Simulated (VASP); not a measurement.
# TiCd (P4/nmm) in VASP: single point with PBEsol

Aim: the single point of TiCd with PBEsol.

Everything below comes from runs of VASP 6.6.1. Logs are shortened: lines on timing, memory, paths and dates and some standing lists are left out, and cuts for length are marked.

### Step 1. The cell of the first run

Symmetry: P4/nmm, No. 129, tetragonal system. The conventional cell has a = 2.857 Å, b = 2.857 Å, c = 8.908 Å, α = 90.00°, β = 90.00°, γ = 90.00°. Within 3.7 Å of Ti (site symmetry 4mm) lie 8 Ti at 2.81 to 2.86 Å and 4 Cd at 3.05 Å. Within 3.8 Å of Cd (site symmetry 4mm) lie 8 Cd at 2.86 to 3.12 Å and 4 Ti at 3.05 Å.

### Step 2. Single point, PBEsol

Input file INCAR:

```
PREC = Accurate
ENCUT = 520
EDIFF = 1E-6
ISMEAR = 0
SIGMA = 0.15
LREAL = False
LASPH = True
NELM = 60
ALGO = Fast
ISIF = 2
LWAVE = False
LCHARG = False
GGA = PS
NBANDS = 58
```

Input file KPOINTS:

```
Automatic mesh
0
Gamma
  13 13 3
```

Input file POSCAR:

```
TiCd
1.0
   -2.8573410828      0.0000000000      0.0000000000
    0.0000000000     -2.8573410828      0.0000000000
    0.0000000000      0.0000000000     17.8169154588
Ti Cd
4 4
Direct
    0.0000000000      0.5000000000      0.3048428456
    0.0000000000      0.5000000000      0.8048428456
    0.5000000000      0.0000000000      0.1951571544
    0.5000000000      0.0000000000      0.6951571544
    1.0000000000      0.5000000000      0.0667165189
    1.0000000000      0.5000000000      0.5667165189
    0.5000000000      1.0000000000      0.4332834811
    0.5000000000      1.0000000000      0.9332834811
```

Potentials or basis: VASP PAW PBE potentials, release 64 (Ti_sv, Cd).

Command:

```
$ cat potpaw_PBE.64/Ti_sv/POTCAR potpaw_PBE.64/Cd/POTCAR > POTCAR
$ mpirun -np 1 vasp_std > vasp.out
```

OUTCAR:

```text
PREC = Accurate
   ENCUT = 520
   EDIFF = 1E-6
   ISMEAR = 0
   LREAL = False
   LASPH = True
   NELM = 60
   ISIF = 2
   GGA = PS

 ion  position               nearest neighbor table
   1  0.000  0.500  0.305-   3 2.81   3 2.81   3 2.81   3 2.81   7 3.05   7 3.05   7 3.05   7 3.05

   2  0.000  0.500  0.805-   4 2.81   4 2.81   4 2.81   4 2.81   8 3.05   8 3.05   8 3.05   8 3.05

   3  0.500  0.000  0.195-   1 2.81   1 2.81   1 2.81   1 2.81   5 3.05   5 3.05   5 3.05   5 3.05

   4  0.500  0.000  0.695-   2 2.81   2 2.81   2 2.81   2 2.81   6 3.05   6 3.05   6 3.05   6 3.05

   5  0.000  0.500  0.067-   3 3.05   3 3.05   3 3.05   3 3.05   8 3.12   8 3.12   8 3.12   8 3.12

   6  0.000  0.500  0.567-   4 3.05   4 3.05   4 3.05   4 3.05   7 3.12   7 3.12   7 3.12   7 3.12

   7  0.500  0.000  0.433-   1 3.05   1 3.05   1 3.05   1 3.05   6 3.12   6 3.12   6 3.12   6 3.12

   8  0.500  0.000  0.933-   2 3.05   2 3.05   2 3.05   2 3.05   5 3.12   5 3.12   5 3.12   5 3.12

  LATTYP: Found a simple tetragonal cell.
 ALAT       =     2.8573410828
 C/A-ratio  =     6.2354877988

  Lattice vectors:

 A1 = (  -2.8573410828,   0.0000000000,   0.0000000000)
 A2 = (   0.0000000000,  -2.8573410828,   0.0000000000)
 A3 = (   0.0000000000,   0.0000000000,  17.8169154588)

Analysis of symmetry for initial positions (statically):
=====================================================================
 Subroutine PRICEL returns following result:

  LATTYP: Found a simple tetragonal cell.
 ALAT       =     2.8573410828
 C/A-ratio  =     3.1177438994

  Lattice vectors:

 A1 = (  -2.8573410828,   0.0000000000,   0.0000000000)
 A2 = (   0.0000000000,  -2.8573410828,   0.0000000000)
 A3 = (   0.0000000000,   0.0000000000,   8.9084577294)

   2 primitive cells build up your supercell.

 Routine SETGRP: Setting up the symmetry group for a
 simple tetragonal supercell.

 Subroutine GETGRP returns: Found 16 space group operations
 (whereof  8 operations were pure point group operations)
 out of a pool of 16 trial point group operations.

The static configuration has the point symmetry D_2d.
 The point group associated with its full space group is D_4h.

Analysis of symmetry for dynamics (positions and initial velocities):
=====================================================================
 Subroutine PRICEL returns following result:

  LATTYP: Found a simple tetragonal cell.
 ALAT       =     2.8573410828
 C/A-ratio  =     3.1177438994

  Lattice vectors:

 A1 = (  -2.8573410828,   0.0000000000,   0.0000000000)
 A2 = (   0.0000000000,  -2.8573410828,   0.0000000000)
 A3 = (   0.0000000000,   0.0000000000,   8.9084577294)

   2 primitive cells build up your supercell.

 Routine SETGRP: Setting up the symmetry group for a
 simple tetragonal supercell.

 Subroutine GETGRP returns: Found 16 space group operations
 (whereof  8 operations were pure point group operations)
 out of a pool of 16 trial point group operations.

The dynamic configuration has the point symmetry D_2d.
 The point group associated with its full space group is D_4h.

 Subroutine INISYM returns: Found 16 space group operations
 (whereof  8 operations are pure point group operations),
 and found     2 'primitive' translations

----------------------------------------------------------------------------------------

                                     Primitive cell

  volume of cell :      72.7322

  direct lattice vectors                    reciprocal lattice vectors
    -2.857341083  0.000000000  0.000000000    -0.349975719  0.000000000  0.000000000
     0.000000000 -2.857341083  0.000000000     0.000000000 -0.349975719  0.000000000
     0.000000000  0.000000000  8.908457729     0.000000000  0.000000000  0.112252876

  length of vectors
     2.857341083  2.857341083  8.908457729     0.349975719  0.349975719  0.112252876

  position of ions in fractional coordinates (direct lattice)
     0.000000000  0.500000000  0.609685691
     0.500000000  0.000000000  0.390314309
     0.000000000  0.500000000  0.133433038
     0.500000000  0.000000000  0.866566962

  ion indices of the primitive-cell ions
   primitive index   ion index
                 1           1
                 2           3
                 3           5
                 4           7

----------------------------------------------------------------------------------------

 KPOINTS: Automatic mesh

Automatic generation of k-mesh.
 Grid dimensions read from file:
 generate k-points for:   13   13    3

 Generating k-lattice:

  Cartesian coordinates                     Fractional coordinates (reciprocal lattice)
    -0.026921209  0.000000000  0.000000000     0.076923077  0.000000000  0.000000000
     0.000000000 -0.026921209  0.000000000     0.000000000  0.076923077  0.000000000
     0.000000000  0.000000000  0.018708813     0.000000000  0.000000000  0.333333333

  Length of vectors
     0.026921209  0.026921209  0.018708813

  Shift w.r.t. Gamma in fractional coordinates (k-lattice)
     0.000000000  0.000000000  0.000000000

 Subroutine IBZKPT returns following result:
 ===========================================

 Found     56 irreducible k-points:

 Following reciprocal coordinates:
            Coordinates               Weight
  0.000000  0.000000  0.000000      1.000000
  0.076923  0.000000  0.000000      4.000000
  0.153846  0.000000  0.000000      4.000000
  0.230769  0.000000  0.000000      4.000000
  0.307692  0.000000  0.000000      4.000000
  0.384615  0.000000  0.000000      4.000000
[... 16 lines left out ...]
  0.307692  0.307692  0.000000      4.000000
  0.384615  0.307692  0.000000      8.000000
 [... further k-points ...]
   k-points           NKPTS =     56   k-points in BZ     NKDIM =     56   number of bands    NBANDS=     58
   number of dos      NEDOS =    301   number of ions     NIONS =      8
   total plane-waves  NPLWV =  80640
   dimension x,y,z NGX =    24 NGY =   24 NGZ =  140
   dimension x,y,z NGXF=    48 NGYF=   48 NGZF=  280
   ions per type =               4   4
   NGX,Y,Z   is equivalent  to a cutoff of  13.96, 13.96, 13.06 a.u.
   NGXF,Y,Z  is equivalent  to a cutoff of  27.93, 27.93, 26.13 a.u.
 SYSTEM =  unknown system
   PREC   = accura    normal or accurate (medium, high low for compatibility)
   ISTART =      0    job   : 0-new  1-cont  2-samecut
   ICHARG =      2    charge: 1-file 2-atom 10-const
   ISPIN  =      1    spin polarized calculation?
   LNONCOLLINEAR =      F non collinear calculations
   LSORBIT =      F    spin-orbit coupling
   LASPH  =      T    aspherical Exc in radial PAW
   ENCUT  =  520.0 eV  38.22 Ry    6.18 a.u.   5.31  5.31 33.13*2*pi/ulx,y,z
   NELM   =     60;   NELMIN=  2; NELMDL= -5     # of ELM steps
   EDIFF  = 0.1E-05   stopping-criterion for ELM
   LREAL  =      F    real-space projection
   EDIFFG = 0.1E-04   stopping-criterion for IOM
   NSW    =      0    number of steps for IOM
   IBRION =     -1    ionic relax: 0-MD 1-quasi-New 2-CG
   NFREE  =      0    steps in history (QN), initial steepest desc. (CG)
   ISIF   =      2    stress and relaxation
   ISYM   =      2    0-nonsym 1-usesym 2-fastsym
   POTIM  = 0.5000    time-step for ionic-motion
   TEBEG  =    0.0;   TEEND  =   0.0 temperature during run
   PSTRESS=    0.0 pullay stress
   NELECT =      96.0000    total number of electrons
   NUPDOWN=      -1.0000    fix difference up-down
   EMIN   =  10.00;   EMAX   =-10.00  energy-range for DOS
   EFERMI =   0.00;   METHOD = LEGACY
   ISMEAR =     0;   SIGMA  =   0.15  broadening in eV -4-tet -1-fermi 0-gaus
   EFERMI_NEDOS =   21; number of points for ismear=-14 and -15
   IALGO  =     68    algorithm
   IMIX   =      4    mixing-type and parameters
     AMIX     =   0.40;   BMIX     =  1.00
     AMIX_MAG =   1.60;   BMIX_MAG =  1.00
  volume/ion in A,a.u.               =      18.18       122.71
  Fermi-wavevector in a.u.,A,eV,Ry     =   1.425322  2.693468 27.640821  2.031543
  Thomas-Fermi vector in A             =   2.545719
   LORBIT       =      0    0 simple, 1 ext, 2 COOP (PROOUT), +10 PAW based schemes
   GGA     = PS    functional components
   LHFCALC =     F    Hartree Fock is set to
   AEXX    =    0.0000 exact exchange contribution
   IVDW    =     0    specifies the selected vdW correction
   LEPSILON=     F    determine dielectric tensor
   LRPA    =     F    only Hartree local field effects (RPA)
 non-spin polarized calculation
 RMM-DIIS sequential band-by-band and
 Gauss-broadening in eV      SIGMA  =   0.15
  energy-cutoff  :      520.00
  volume of cell :      145.46
 maximum number of plane-waves:      3954
 NGX is ok and might be reduce to    24
   NGX = 11   NGY = 11   NGZ = 67

 number of electron      96.0000006 magnetization

 Free energy of the ion-electron system (eV)
  ---------------------------------------------------
  ext. energy  EPLUGINS =         0.00000000
  ---------------------------------------------------
  free energy    TOTEN  =       -38.88266026 eV

  energy without entropy =      -38.82726708  energy(sigma->0) =      -38.85496367

 E-fermi :   5.6974     XC(G=0): -11.7766

 val. band max:        5.6898110438   @ k =   0.3077   0.3077   0.3333
 cond. band min:       5.7159854262   @ k =   0.4615   0.4615   0.3333
 fundamental gap:      0.0261743823
 Fermi energy:         5.6973835987

 k-point     1 :       0.0000    0.0000    0.0000
  band No.  band energies     occupation
      1     -50.9523      2.00000
      2     -50.9523      2.00000
      3     -50.8334      2.00000
      4     -50.8334      2.00000
      5     -27.4273      2.00000
      6     -27.4273      2.00000
[... 50 lines left out ...]
     57       8.3244      0.00000
     58       8.5724      0.00000

 k-point     2 :       0.0769    0.0000    0.0000
  band No.  band energies     occupation
      1     -50.9477      2.00000
      2     -50.9477      2.00000
      3     -50.8322      2.00000
      4     -50.8322      2.00000
      5     -27.4232      2.00000
      6     -27.4232      2.00000
[... 50 lines left out ...]
     57       8.1431      0.00000
     58       8.1496      0.00000
[... 1279 lines left out ...]
     57       7.5597      0.00000
     58       8.0113      0.00000

 k-point    24 :       0.3846    0.3077    0.0000
  band No.  band energies     occupation
      1     -50.8267      2.00000
      2     -50.8267      2.00000
      3     -50.8024      2.00000
      4     -50.8024      2.00000
      5     -27.4656      2.00000
      6     -27.4656      2.00000
[... 50 lines left out ...]
     57       7.7330      0.00000
     58       8.2597      0.00000

 [... further k-points ...]
[... 5 lines left out ...]
  --------------------------------------------------------------------------------------
  -------------------------------------------------------------------------------------
  Total        0.6221434      0.6221434      0.1314044      0.0000000      0.0000000      0.0000000
  in kB        6.8524260      6.8524260      1.4473173      0.0000000      0.0000000      0.0000000
  external PRESSURE =       5.0507231 kB  Pullay stress =       0.0000000 kB

 VOLUME and BASIS-vectors are now :
 -----------------------------------------------------------------------------
  energy-cutoff  :      520.00
  volume of cell :      145.46
      direct lattice vectors                 reciprocal lattice vectors
    -2.857341083  0.000000000  0.000000000    -0.349975719  0.000000000  0.000000000
     0.000000000 -2.857341083  0.000000000     0.000000000 -0.349975719  0.000000000
     0.000000000  0.000000000 17.816915459     0.000000000  0.000000000  0.056126438

 POSITION                                       TOTAL-FORCE (eV/Angst)
 -----------------------------------------------------------------------------------
      0.00000     -1.42867      5.43136        -0.000000      0.000000      0.001682
      0.00000     -1.42867     14.33982         0.000000      0.000000      0.001682
     -1.42867      0.00000      3.47710        -0.000000      0.000000     -0.001682
     -1.42867      0.00000     12.38556        -0.000000     -0.000000     -0.001682
      0.00000     -1.42867      1.18868        -0.000000     -0.000000     -0.006069
      0.00000     -1.42867     10.09714        -0.000000     -0.000000     -0.006069
     -1.42867      0.00000      7.71978         0.000000     -0.000000      0.006069
     -1.42867      0.00000     16.62823         0.000000      0.000000      0.006069
 -----------------------------------------------------------------------------------
    total drift:                               -0.000000     -0.000000      0.000000

  FREE ENERGIE OF THE ION-ELECTRON SYSTEM (eV)
  ---------------------------------------------------
  free  energy   TOTEN  =       -38.8826602646 eV

  energy  without entropy=      -38.8272670847  energy(sigma->0) =      -38.85496367
```

Wall time 57 min (1 thread of AMD EPYC 7R43 (Zen 3), shared host); peak memory 0.46 GiB.

What came out:

* Free energy: -38.8827 eV
* Pressure: 0.5 GPa
* Largest force: 0.006 eV/Å
* Band gap on the k mesh: zero (bands 48 and 49 overlap by 0.71 eV)

Forces on the atoms (eV/Å):
```
Ti   0.000  0.000  0.002
Ti   0.000  0.000  0.002
Ti   0.000  0.000 -0.002
Ti   0.000  0.000 -0.002
Cd   0.000  0.000 -0.006
Cd   0.000  0.000 -0.006
Cd   0.000  0.000  0.006
Cd   0.000  0.000  0.006
```

Stress tensor (GPa, compression positive):
```
0.69 0.00 0.00
0.00 0.69 0.00
0.00 0.00 0.14
```

Levels at points of the mesh, in eV from the Fermi level:
| k point | band 44 | band 45 | band 46 | band 47 | band 48 | band 49 | band 50 | band 51 | band 52 | band 53 |
| --- | --- | --- | --- | --- | --- | --- | --- | --- | --- | --- |
| (0.00, 0.00, 0.00) | -1.99 | -1.50 | -1.50 | -0.91 | -0.33 | -0.01 | -0.01 | 1.30 | 1.30 | 1.31 |

Caveat: the PAW data sets were made with another functional, which shifts forces and pressure a little.
